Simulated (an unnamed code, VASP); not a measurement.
# HfO2 in two plane-wave programs, part 3 of 3

One calculation is typed for both programs; each brings its own data sets. How far apart do they land? The cell is taken from a series of runs on this material, whose earlier steps may have relaxed, scaled, displaced or heated it; both programs get it as it stands.

VASP 6.6.1 and the unnamed code.

So far: Set-up; the unnamed code: relaxation of cell and atoms, BLYP with D3(BJ); VASP: relaxation of cell and atoms, BLYP with D3(BJ); Comparison; VASP: relaxation of cell and atoms, PBE with D3(BJ).

### 5. VASP: relaxation of cell and atoms, PBE with D3(BJ) (continued)

Level of this step: PBE with D3(BJ); plane waves and PAW (Hf_pv, O) (VASP).

Numbers of over 12 decimals in the logs are rounded to 6 here.

From OUTCAR (step 5):

```text
 Edisp (eV)   -2.72690

 Edisp (eV)   -2.72707

  Total      -0.00428     0.02916     0.00477     0.00000     0.00000    -0.00185
  in kB      -0.04983     0.33976     0.05556     0.00000     0.00000    -0.02159
  external pressure =        0.12 kB  Pullay stress =        0.00 kB

 POSITION                                       TOTAL-FORCE (eV/Angst)
 -----------------------------------------------------------------------------------
      1.23248      0.21918      1.07912         0.000347     -0.002332      0.001008
      3.43839      2.80859      1.51524        -0.000347     -0.002332     -0.001008
      3.00608      4.95965      4.11782        -0.000347      0.002332     -0.001008
      0.80016      2.37024      3.68169         0.000347      0.002332      0.001008
      1.86542      3.92666      2.49478         0.001212     -0.002482     -0.002461
      2.80544      1.33724      0.09958        -0.001212     -0.002482      0.002461
      2.37313      1.25217      2.70216        -0.001212      0.002482      0.002461
      1.43311      3.84158      5.09736         0.001212      0.002482     -0.002461
      0.06765      1.74242      1.77570        -0.002377     -0.000033     -0.004172
      4.60321      4.33184      0.81866         0.002377     -0.000033      0.004172
      4.17090      3.43641      3.42124         0.002377      0.000033      0.004172
     -0.36466      0.84699      4.37828        -0.002377      0.000033     -0.004172
 -----------------------------------------------------------------------------------
    total drift:                                0.002697     -0.000000      0.001188

  FREE ENERGIE OF THE ION-ELECTRON SYSTEM (eV)
  ---------------------------------------------------
  free  energy   TOTEN  =      -124.7913004821 eV

  energy  without entropy=     -124.7913004821  energy(sigma->0) =     -124.79130048

[... 2 parts as in an earlier step ...]

[... 2 further parts left out ...]
[key lines of the parts left out:]
E-fermi :   5.1757
```

### 6. The unnamed code: relaxation of cell and atoms, PBE with D3(BJ)

The same cell, functional, mesh and smearing now go to the unnamed code, which takes its cutoff from its data sets.

The cell is taken from a series of runs on this material, whose earlier steps may have relaxed, scaled, displaced or heated it; both programs get it as it stands.

input.yaml reads:

```yaml
crystal:
  lattice:
    - [5.118, 0.0, 0.0]
    - [0.0, 5.1857, 0.0]
    - [-0.8586630598, 0.0, 5.2138671406]
  atoms:
    - { symbol: Hf, position: [0.2755, 0.0397, 0.208] }
    - { symbol: Hf, position: [0.7245, 0.5397, 0.292] }
    - { symbol: Hf, position: [0.7245, 0.9603, 0.792] }
    - { symbol: Hf, position: [0.2755, 0.4603, 0.708] }
    - { symbol: O, position: [0.4487, 0.7581, 0.4801] }
    - { symbol: O, position: [0.5513, 0.2581, 0.0199] }
    - { symbol: O, position: [0.5513, 0.2419, 0.5199] }
    - { symbol: O, position: [0.4487, 0.7419, 0.9801] }
    - { symbol: O, position: [0.0742, 0.3316, 0.3467] }
    - { symbol: O, position: [0.9258, 0.8316, 0.1533] }
    - { symbol: O, position: [0.9258, 0.6684, 0.6533] }
    - { symbol: O, position: [0.0742, 0.1684, 0.8467] }
kpoints:
  mp_grid: { grid: [4, 4, 4] }
hamiltonian:
  xc: pbe
  dispersion: d3bj
scf:
  occupations: { method: gaussian, width: 0.02 }
output:
  forces: true
  stress: true
  eigenvalues: true
relax:
  adjacent_minimum: "off"
  f_tol: 0.005
  max_steps: 60
  cell: { stress_tol: 0.03 }
```

Started as:

```console
> dft run input.yaml --threads 8 --pin off --max-ram 16384MiB --backend cpu --events-out ev --progress --plain --runs-dir out
```

Log:

```text
[...]
Crystal: 12 atoms, lattice volume = 138.378 Å³
Basis set: ecut = 420 eV, 2699 PW (Γ), exchange–correlation on 72×72×72 points (8 copies of the dense FFT grid, shifted against one another)
Bands: 92, of which v1, the nominal top of the filled ones, is band 76 counted from 1 (75 counted from 0)
Symmetry: 4 space group operations
[...]
k-points: 30 of 64
[...]
- { symbol: O, position: [0.447107, 0.758083, 0.479167] }
    - { symbol: O, position: [0.552893, 0.258083, 0.020833] }
    - { symbol: O, position: [0.552893, 0.241917, 0.520833] }
    - { symbol: O, position: [0.447107, 0.741917, 0.979167] }
    - { symbol: O, position: [0.070756, 0.335832, 0.341863] }
    - { symbol: O, position: [0.929244, 0.835832, 0.158137] }
    - { symbol: O, position: [0.929244, 0.664168, 0.658137] }
    - { symbol: O, position: [0.070756, 0.164168, 0.841863] }
[key lines of the parts left out:]
SCF converged after 6 iterations
Free energy (F): -67449.382501 eV
Fermi energy:    16.021036 eV
P = ⅓ Tr σ = 0.0102 GPa (0.102 kbar)
```

Elapsed: 34 s, on 8 threads of Arm Neoverse V2, shared host; peak memory 0.98 GiB.

### 7. Differences

What differs besides the data sets and the points named for the pairs above, as far as they apply: the data sets hold 152 valence electrons in the unnamed code (on its default PAW (the set named soft_2) files) and 88 in VASP. Total energies have different zeros and are not compared.

Compared:

```csv
quantity,unnamed code,VASP,difference
volume (Å³),139.54,137.53,+1.47 %
"edge a after relaxation, in the typed setting (Å)",5.126,5.103,+0.45 %
"edge b after relaxation, in the typed setting (Å)",5.202,5.179,+0.45 %
"edge c after relaxation, in the typed setting (Å)",5.306,5.277,+0.55 %
```

### 8. Other set-ups

Further runs change the set-up of one program: the unnamed code's method, potentials or start, or VASP's data sets, cutoff or form of LDA. The table gives the unnamed code less VASP for each quantity, since a change that brings one quantity closer may part another.

```csv
run,volume (%),"edge a after relaxation, in the typed setting (%)","edge b after relaxation, in the typed setting (%)","edge c after relaxation, in the typed setting (%)"
as above,1.5,0.45,0.45,0.55
VASP with the data sets Hf_sv and O,1.1,0.31,0.25,0.51
```

### 9. What came out

```json
{
 "difference in volume (relaxation of cell and atoms, BLYP with D3(BJ))": "1.1 %",
 "difference in volume (relaxation of cell and atoms, PBE with D3(BJ))": "1.5 %"
}
```

What this shows: The difference in volume is 1.5 % (relaxation of cell and atoms, PBE with D3(BJ)), beyond the 1.2 % picked in this series as the mark of a large difference, as far as the stopping tolerances let one tell. The data sets hold unlike numbers of valence electrons (152 in the unnamed code and 88 in VASP), so part of the differences may come from the potentials. Relaxation of cell and atoms, PBE with D3(BJ), VASP with the data sets Hf_sv and O: the difference in volume goes from 1.5 to 1.1 %; the difference in edge a after relaxation, in the typed setting goes from 0.45 to 0.31 %; the difference in edge b after relaxation, in the typed setting goes from 0.45 to 0.25 %. Such differences can come from data sets, numerical settings and the points named under the comparisons, not from the functional's error against experiment.

[Lines on the potential files, build, host, timing and source positions are cut from VASP's logs without a mark.]

[Logs are printed without paths, hosts, clocks, repeated set-up lines and the standing remarks that a program may print on its own settings, such as how far it seeks lower states.]

[Hosts, paths, dates, database ids (printed as entryN), source tags and the programs' standing remarks are cut or masked in the printed files.]

[VASP runs that did not converge can be left out without a line of their own.]
